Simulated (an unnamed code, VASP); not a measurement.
# BaMn2P2 in two plane-wave programs, part 2 of 2

Wanted: the spread between two codes on one cell, functional and k mesh. The cell is taken from a series of VASP runs on this material, whose earlier steps may have relaxed, scaled or displaced it; both programs get it as it stands. Other levels of theory on this material are compared in a session of their own.

VASP 6.6.1 and the unnamed code.

So far. Step 2 (VASP: single point, PBEsol, DFT+U): The run ends at a pressure of -1.72 GPa, with forces up to 0.11 eV/Å.

## Step 3: unnamed code: single point, PBEsol, DFT+U

Level of this step: the unnamed code beside VASP: Kohn-Sham DFT, plane waves, PBEsol, DFT+U (unnamed code).

The unnamed code runs on its default PAW (the set named soft_2) files.

The same cell, functional, mesh and smearing now go to the unnamed code, which takes its cutoff from its data sets.

input.yaml reads:

```yaml
crystal:
  lattice:
    - [-2.0185, 2.0185, 6.5305]
    - [2.0185, -2.0185, 6.5305]
    - [2.0185, 2.0185, -6.5305]
  atoms:
    - { symbol: Ba, position: [0.0, 0.0, 0.0] }
    - { symbol: Mn, position: [0.25, 0.75, 0.5], spin: 4.8 }
    - { symbol: Mn, position: [0.75, 0.25, 0.5], spin: -4.8 }
    - { symbol: P, position: [0.643, 0.643, 0.0] }
    - { symbol: P, position: [0.357, 0.357, 0.0] }
hamiltonian:
  xc: pbesol
  pseudopotentials: { kind: paw }
  hubbard: { sites: [{ species: Mn, l: d, u_eff: 2.0 }] }
magnetization:
  spin_polarized: true
kpoints:
  mp_grid: { grid: [10, 10, 10] }
scf:
  occupations: { method: gaussian, width: 0.05 }
  n_extra_bands: 11
output:
  forces: true
  stress: true
  eigenvalues: true
```

Command:

```
$ dft run input.yaml --threads 2 --pin off --max-ram 4608MiB --backend cpu --events-out ev --progress --plain --runs-dir out
```

Numbers of over 12 decimals in the logs are rounded to 6 here.

The log of the run:

```text
basis.fft_grid_basis auto: the FFT boxes are laid along the combinations [[1, 0, 1], [0, 1, 1], [0, 0, 1]] of the cell's own vectors, 4.037, 4.037 and 7.127 Å long. The dense box has 27×27×48 points. Along the cell's own vectors, as sized, it would have 48×48×48, 3.16 times as many. Of the 8 symmetry operations that the crystal satisfies within crystal.symmetry.tolerance (time reversal apart; of a slab, those that ke [...]
Ba: projections on atomic orbitals take those of the free atom [Kr 4d10] 5s2 5p6 6s2, of charge +0.00 (hamiltonian.pseudopotentials.projection_atoms); the dataset's partial waves leave at most 9.7e-6 of an orbital's norm unspanned inside its sphere
Mn: projections on atomic orbitals take those of the free atom [Ne] 3s2 3p6 3d5 4s2, of charge +0.00 (hamiltonian.pseudopotentials.projection_atoms); the dataset's partial waves leave at most 9.0e-7 of an orbital's norm unspanned inside its sphere
P: projections on atomic orbitals take those of the free atom [Ne] 3s2 3p3, of charge +0.00 (hamiltonian.pseudopotentials.projection_atoms); the dataset's partial waves leave at most 1.0e-7 of an orbital's norm unspanned inside its sphere
scf.n_extra_bands = 11 over 25 filled bands (N_el = 50.0): the run solves 36 bands
Engine: dft, aarch64-unknown-linux-gnu
Pseudopotentials: kind: paw
Pseudopotential: Ba, paw, valence charge 10, recommended cutoff 420 eV (normal), Ba.paw
Pseudopotential: Mn, paw, valence charge 15, recommended cutoff 420 eV (normal), Mn.paw
Pseudopotential: P, paw, valence charge 5, recommended cutoff 420 eV (normal), P.paw
Functional definition: PBEsol
  exchange = pbesol_x
  correlation = pbesol_c
Crystal: 5 atoms, lattice volume = 106.430 Å³
Basis set: ecut = 420 eV, 2073 PW (Γ), FFT grids on a1+a3, a2+a3, a3, exchange–correlation on 54×54×96 points (8 copies of the dense FFT grid, shifted against one another)
Bands: 36, of which v1, the nominal top of the filled ones, is band 25 counted from 1 (24 counted from 0)
Symmetry: 8 space group operations
Space group: I-4m2 (ITA 119), of the structure as read, at distance tolerance 4.7e-5 Å
Magnetic group: BNS 139.538 (UNI 1198), of the structure as read, at distance tolerance 4.7e-5 Å
k-points: 102 of 1000 (time reversal used)
Non-local potential: Ba, projectors of the file, l = 0: 3, l = 1: 2, l = 2: 2, l = 3: 2
Non-local potential: Mn, projectors of the file, l = 0: 3, l = 1: 2, l = 2: 3, l = 3: 1
Non-local potential: P, projectors of the file, l = 0: 2, l = 1: 2, l = 2: 2
PAW form: soft (Blöchl's): semilocal exchange-correlation on the pseudo side does not see the compensation charge
PAW frozen core: Ba, regenerated for the run's functional, and the local potential with it (the file was generated under x = pbe(κ = 0.804, μ = 0.219515), c = pbe(β = 0.066725))
PAW frozen core: Mn, regenerated for the run's functional, and the local potential with it (the file was generated under x = pbe(κ = 0.804, μ = 0.219515), c = pbe(β = 0.066725))
PAW frozen core: P, regenerated for the run's functional, and the local potential with it (the file was generated under x = pbe(κ = 0.804, μ = 0.219515), c = pbe(β = 0.066725))
PAW one-centre angular grid: Ba, 194 points (default); XC on 64 Gauss nodes
PAW one-centre angular grid: Mn, 590 points (default); XC on 64 Gauss nodes
PAW one-centre angular grid: P, 110 points (default); XC on 64 Gauss nodes
Initial density: superposition of atomic densities (chi_scale 0.1, normalization cell, long waves kept (reshape's long-wave potential 0.04 eV rms))
Starting moments: Σ|m| = 9.6 μB on 2 of 5 sites
Starting magnetic order: antiferromagnet; an inversion exchanges its spin sublattices: spin-degenerate at every k-point
Initial wavefunctions: pseudopotential atomic-orbital guess
Functional: x = pbesol(κ = 0.804, μ = 0.123457), c = pbesol(β = 0.046)
SCF iter   1: F=—  HF=-15081.299157 eV  |F-HF|=—  |Δ(HF+E_count)|=         —  Δρ=3.10e-2 (↑3.10e-2 ↓3.10e-2)  dr2=2.36e0  dr2_m=7.68e-1  M=0.000 μB ∫|m|=8.750 μB  β_m=0.30  ethr=3.10e-3  ⟨swp⟩=9.5  Hψ=42212  notcnv=0  defer=84
preconditioner: auto → Kerker (q_TF=auto, 2.406 Å⁻¹)  [metal: Δε(μ)=0.006 eV  Ē_g=9.092 eV  σ=0.050 eV  W_gap=0.07  n_scr=32 (ndim 8)  ℏωp=20.4 eV  f_vac=0.000  D(μ)=0.35/eV (n_scr^D=0)]
spin=Collinear: Kerker preconditioning applied to the charge; magnetization (m = ρ↑ − ρ↓) channel mixes plain (no charge-response kernel on spin).
SCF iter   2: F=—  HF=-15081.512501 eV  |F-HF|=—  |Δ(HF+E_count)|=   2.13e-1  Δρ=2.23e-2 (↑2.23e-2 ↓2.23e-2)  dr2=1.18e0  dr2_m=4.01e-1  M=0.000 μB ∫|m|=8.723 μB  β_m=0.30  ethr=3.10e-3  ⟨swp⟩=2.2  Hψ=10363  notcnv=0  defer=912
SCF iter   3: F=—  HF=-15081.548929 eV  |F-HF|=—  |Δ(HF+E_count)|=   3.64e-2  Δρ=1.72e-2 (↑1.72e-2 ↓1.72e-2)  dr2=2.11e-1  dr2_m=2.58e-1  M=-0.000 μB ∫|m|=8.643 μB  β_m=0.30  ethr=2.37e-3  ⟨swp⟩=3.0  Hψ=8983  notcnv=0  defer=912
SCF iter   4: F=—  HF=-15081.640023 eV  |F-HF|=—  |Δ(HF+E_count)|=   9.11e-2  Δρ=1.47e-2 (↑1.47e-2 ↓1.47e-2)  dr2=1.58e-2  dr2_m=2.07e-1  M=0.000 μB ∫|m|=8.600 μB  β_m=0.30  ethr=4.23e-4  ⟨swp⟩=3.5  Hψ=14277  notcnv=0  defer=952
SCF iter   5: F=—  HF=-15081.712639 eV  |F-HF|=—  |Δ(HF+E_count)|=   7.26e-2  Δρ=1.13e-2 (↑1.13e-2 ↓1.13e-2)  dr2=1.25e-2  dr2_m=1.23e-1  M=-0.000 μB ∫|m|=8.576 μB  β_m=0.30  ethr=3.16e-5  ⟨swp⟩=2.5  Hψ=13110  notcnv=0  defer=958
SCF iter   6: F=—  HF=-15081.751065 eV  |F-HF|=—  |Δ(HF+E_count)|=   3.84e-2  Δρ=8.44e-3 (↑8.44e-3 ↓8.44e-3)  dr2=1.04e-2  dr2_m=6.79e-2  M=-0.000 μB ∫|m|=8.587 μB  β_m=0.30  ethr=2.50e-5  ⟨swp⟩=2.0  Hψ=11789  notcnv=0  defer=958
SCF iter   7: F=—  HF=-15081.771265 eV  |F-HF|=—  |Δ(HF+E_count)|=   2.02e-2  Δρ=6.56e-3 (↑6.56e-3 ↓6.56e-3)  dr2=3.91e-4  dr2_m=4.18e-2  M=-0.000 μB ∫|m|=8.569 μB  β_m=0.30  ethr=2.08e-5  ⟨swp⟩=2.7  Hψ=11634  notcnv=0  defer=990
SCF iter   8: F=—  HF=-15081.783435 eV  |F-HF|=—  |Δ(HF+E_count)|=   1.22e-2  Δρ=5.08e-3 (↑5.08e-3 ↓5.08e-3)  dr2=2.78e-4  dr2_m=2.51e-2  M=-0.000 μB ∫|m|=8.560 μB  β_m=0.30  ethr=7.81e-7  ⟨swp⟩=2.3  Hψ=13048  notcnv=0  defer=990
Mixer restart at iter 8: flushing history
spin-set hold released at iteration 8 (site moments contracting): the magnetisation degrees of freedom join the quasi-Newton model from the next iteration; the mixer history was flushed
SCF iter   9: F=—  HF=-15081.790118 eV  |F-HF|=—  |Δ(HF+E_count)|=   6.68e-3  Δρ=3.99e-3 (↑3.99e-3 ↓3.99e-3)  dr2=3.04e-4  dr2_m=1.55e-2  M=-0.000 μB ∫|m|=8.554 μB  β_m=0.65  ethr=5.56e-7  ⟨swp⟩=2.0  Hψ=11491  notcnv=0  defer=990
SCF iter  10: F=—  HF=-15081.798550 eV  |F-HF|=—  |Δ(HF+E_count)|=   8.43e-3  Δρ=4.25e-4 (↑4.25e-4 ↓4.25e-4)  dr2=1.38e-3  dr2_m=1.86e-5  M=0.000 μB ∫|m|=8.531 μB  β_m=0.65  ethr=5.56e-7  ⟨swp⟩=3.0  Hψ=13322  notcnv=0  defer=990
SCF iter  11: F=—  HF=-15081.798435 eV  |F-HF|=—  |Δ(HF+E_count)|=   1.15e-4  Δρ=2.22e-4 (↑2.19e-4 ↓2.22e-4)  dr2=1.50e-4  dr2_m=8.84e-6  M=0.000 μB ∫|m|=8.534 μB  β_m=0.68  ethr=5.56e-7  ⟨swp⟩=2.0  Hψ=12393  notcnv=0  defer=990
SCF iter  12: F=—  HF=-15081.798410 eV  |F-HF|=—  |Δ(HF+E_count)|=   2.48e-5  Δρ=6.68e-5 (↑6.68e-5 ↓6.53e-5)  dr2=3.92e-5  dr2_m=5.92e-7  M=-0.000 μB ∫|m|=8.534 μB  β_m=0.84  ethr=3.00e-7  ⟨swp⟩=2.0  Hψ=8981  notcnv=0  defer=990
SCF iter  13: F=—  HF=-15081.798404 eV  |F-HF|=—  |Δ(HF+E_count)|=   5.75e-6  Δρ=2.29e-5 (↑1.87e-5 ↓2.29e-5)  dr2=5.74e-6  dr2_m=2.73e-8  M=0.000 μB ∫|m|=8.534 μB  β_m=0.85  ethr=7.84e-8  ⟨swp⟩=2.2  Hψ=11547  notcnv=0  defer=990
SCF iter  14: F=—  HF=-15081.798404 eV  |F-HF|=—  |Δ(HF+E_count)|=   5.13e-7  Δρ=3.43e-5 (↑3.05e-5 ↓3.43e-5)  dr2=4.54e-6  dr2_m=4.28e-8  M=-0.000 μB ∫|m|=8.534 μB  β_m=0.61  ethr=1.15e-8  ⟨swp⟩=2.1  Hψ=10742  notcnv=0  defer=990
SCF iter  15: F=—  HF=-15081.798403 eV  |F-HF|=—  |Δ(HF+E_count)|=   6.46e-7  Δρ=6.18e-6 (↑6.18e-6 ↓5.86e-6)  dr2=1.94e-7  dr2_m=2.09e-9  M=0.000 μB ∫|m|=8.534 μB  β_m=0.80  ethr=9.07e-9  ⟨swp⟩=2.1  Hψ=8402  notcnv=0  defer=990
SCF iter  16: F=-15081.798403 eV  HF=-15081.798403 eV  |F-HF|=7.71e-9  |Δ(HF+E_count)|=   1.56e-8  Δρ=1.85e-6 (↑1.85e-6 ↓1.73e-6)  dr2=1.47e-8  dr2_m=1.30e-10  M=-0.000 μB ∫|m|=8.534 μB  ethr=2.00e-10  ⟨swp⟩=14.3  Hψ=45747  notcnv=0
SCF 1 converged in 16 iterations: F = -15081.798403 eV  dr2 = 1.47e-8
  greatest PAW one-centre occupation: 1.002 electrons in one spin orbital (limit 2), on the Mn atom at site 1 (counted from 0), in its partial waves of l = 1
SCF converged after 16 iterations
Magnetization: -0.0000 μB (25.0000 up, 25.0000 down)
Absolute magnetization: 8.5345 μB (∫|ρ↑−ρ↓|, with the PAW one-centre terms)
Spin contamination: 4.3693 ħ² per cell (⟨S²⟩ above its minimum at these occupations)
Per-site moments (μB) at R_I (Å): [(-2.241539770080778e-9, 1.407168), (3.760603, 1.012721), (-3.760604, 1.012721), (5.384706255296838e-8, 1.012721), (5.384706193422931e-8, 1.012721)]
Free energy (F): -15081.798403 eV
Harris-Foulkes:  -15081.798403 eV  (|F-HF|=7.71e-9)
Internal energy: -15081.798403 eV  (E = F + TS)
E sigma→0 (E₀):  -15081.798403 eV
Fermi energy:    10.291193 eV
--- Per-component energies (eV) ---
  E_band       = -623.909815
  E_kinetic    = 911.594940
  E_local      = -6457.700819  (includes V_loc(G=0)·N_el)
  E_nonlocal   = 624.473667
  E_hartree    = 2753.731720
  E_xc         = -513.025860
  E_vxc        = -545.004283  (∫ρ·V_xc dr)
  E_hubbard    = 1.629067  (on-site DFT+U / exact-exchange correction)
  E_vhub       = -7.889565  (the Hubbard potential's part of the band-sum identity)
  E_paw        = -8796.284794  (= ΣΔE_a)
  E_vpaw       = -656.857219  (= ΣTr[D̂ρ^β])
  E_aug_tail   = -0.000015  (compensation charges beyond the density's cutoff)
  E_ewald      = -3606.799236
  E_core_change = 0.582926  (= ΣΔE_core)
  E_smearing   = -0.000000  (= −TS)
  E_closure    = -0.000000  (closes the sum)
  Σ components = -15081.798403   (vs F -15081.798403, Δ=0.00e0)
--- Forces (eV/Å), atoms counted from 1 ---
  atom   1  Ba    -0.00000000     0.00000000     0.00000000
  atom   2  Mn    -0.00000000     0.00000000    -0.00000000
  atom   3  Mn     0.00000000     0.00000000     0.00000000
  atom   4  P      0.00000000     0.00000000     0.06685724
  atom   5  P     -0.00000000     0.00000000    -0.06685724
  max |Σ_I F_I| component: 1.39e-17 eV/Å
--- Stress (GPa, compression-positive) ---
       -1.487192       0.000000      -0.000000
        0.000000      -1.487192       0.000000
       -0.000000       0.000000      -2.031576
  P = ⅓ Tr σ = -1.6687 GPa (-16.687 kbar)
--- Band table (eV; the first three rows and the last of 204) ---
  k-point 0 ↑: bands = [... 21 lower, 7.9289, 9.9419, 9.9419, 10.0944, 10.7562, 11.2083, 12.1507, 12.4475, ... 7 higher]
  k-point 1 ↑: bands = [... 21 lower, 7.9281, 9.4724, 9.5156, 10.0581, 11.1356, 11.3362, 12.1123, 12.6057, ... 7 higher]
  k-point 2 ↑: bands = [... 21 lower, 7.7974, 8.8451, 8.9563, 9.9306, 11.2806, 11.5586, 12.1062, 12.3104, ... 7 higher]
  k-point 101 ↓: bands = [... 21 lower, 8.0658, 8.6271, 9.9191, 9.9191, 10.6364, 10.6430, 12.1571, 12.4683, ... 7 higher]
Occupation matrices written to <dir>
```

It took 2.3 min on 2 threads of Arm Neoverse N1, shared host; peak memory 0.93 GiB.

The column dr2 measures how far the density is from self-consistency, as an energy; F and HF (Harris–Foulkes) agree once it is small.

The run ends at a pressure of -1.67 GPa, with forces up to 0.067 eV/Å.

## Step 4: Differences

Known differences besides the potentials themselves: U acts on the PAW sphere in VASP and on atomic orbitals in the unnamed code, so only states and trends compare; the data sets hold 50 valence electrons in the unnamed code (default PAW (the set named soft_2) files) and 46 in VASP; the cutoff is 420 eV in the unnamed code and 400 eV in VASP; the unnamed code makes its cores anew for this functional, VASP keeps those of its PBE data sets; site moments are counted in spheres of each program's own size. Total energies have different zeros and are not compared.

The two programs side by side:

```
              quantity  unnamed  VASP  difference
        pressure (GPa)   -1.67  -1.72       +0.05
gap on the k mesh (eV)   0.398  0.309      +0.089
    moment on Mn2 (μB)    3.76   3.91       -0.15
    moment on Mn3 (μB)   -3.76  -3.91       +0.15
```

Forces (eV/Å; atoms numbered as in POSCAR):

```
atom       unnamed x, y, z          VASP x, y, z
 Ba1   0.000, 0.000, 0.000   0.000, 0.000, 0.000
 Mn2   0.000, 0.000, 0.000   0.000, 0.000, 0.000
 Mn3   0.000, 0.000, 0.000   0.000, 0.000, 0.000
  P4   0.000, 0.000, 0.067   0.000, 0.000, 0.109
  P5  0.000, 0.000, -0.067  0.000, 0.000, -0.109
```

The forces differ by 15 meV/Å r.m.s., which is 38.4 % of the r.m.s. force of 0.04 eV/Å (both taken over all components). A gap on the mesh is an upper bound, since the band edges may lie between its points. The unnamed code's pressure holds a Pulay correction of 0.03 GPa; VASP's holds none.

## Step 5: Outcome

```
r.m.s. force difference (single point, PBEsol, DFT+U)         : 15 meV/Å
difference in gap on the k mesh (single point, PBEsol, DFT+U) : 0.089 eV
```

In words: The r.m.s. force difference is 15 meV/Å (single point, PBEsol, DFT+U). 11 further runs of this series are not shown here. How closely two codes agree says nothing of how well the functional describes the real material.

[Lines on the potential files, build, host, timing and source positions are cut from VASP's logs without a mark.]

[Logs are printed without paths, hosts, clocks, repeated set-up lines and the standing remarks that a program may print on its own settings, such as how far it seeks lower states.]

[Hosts, paths, dates, database ids (printed as entryN), source tags and the programs' standing remarks are cut or masked in the printed files.]
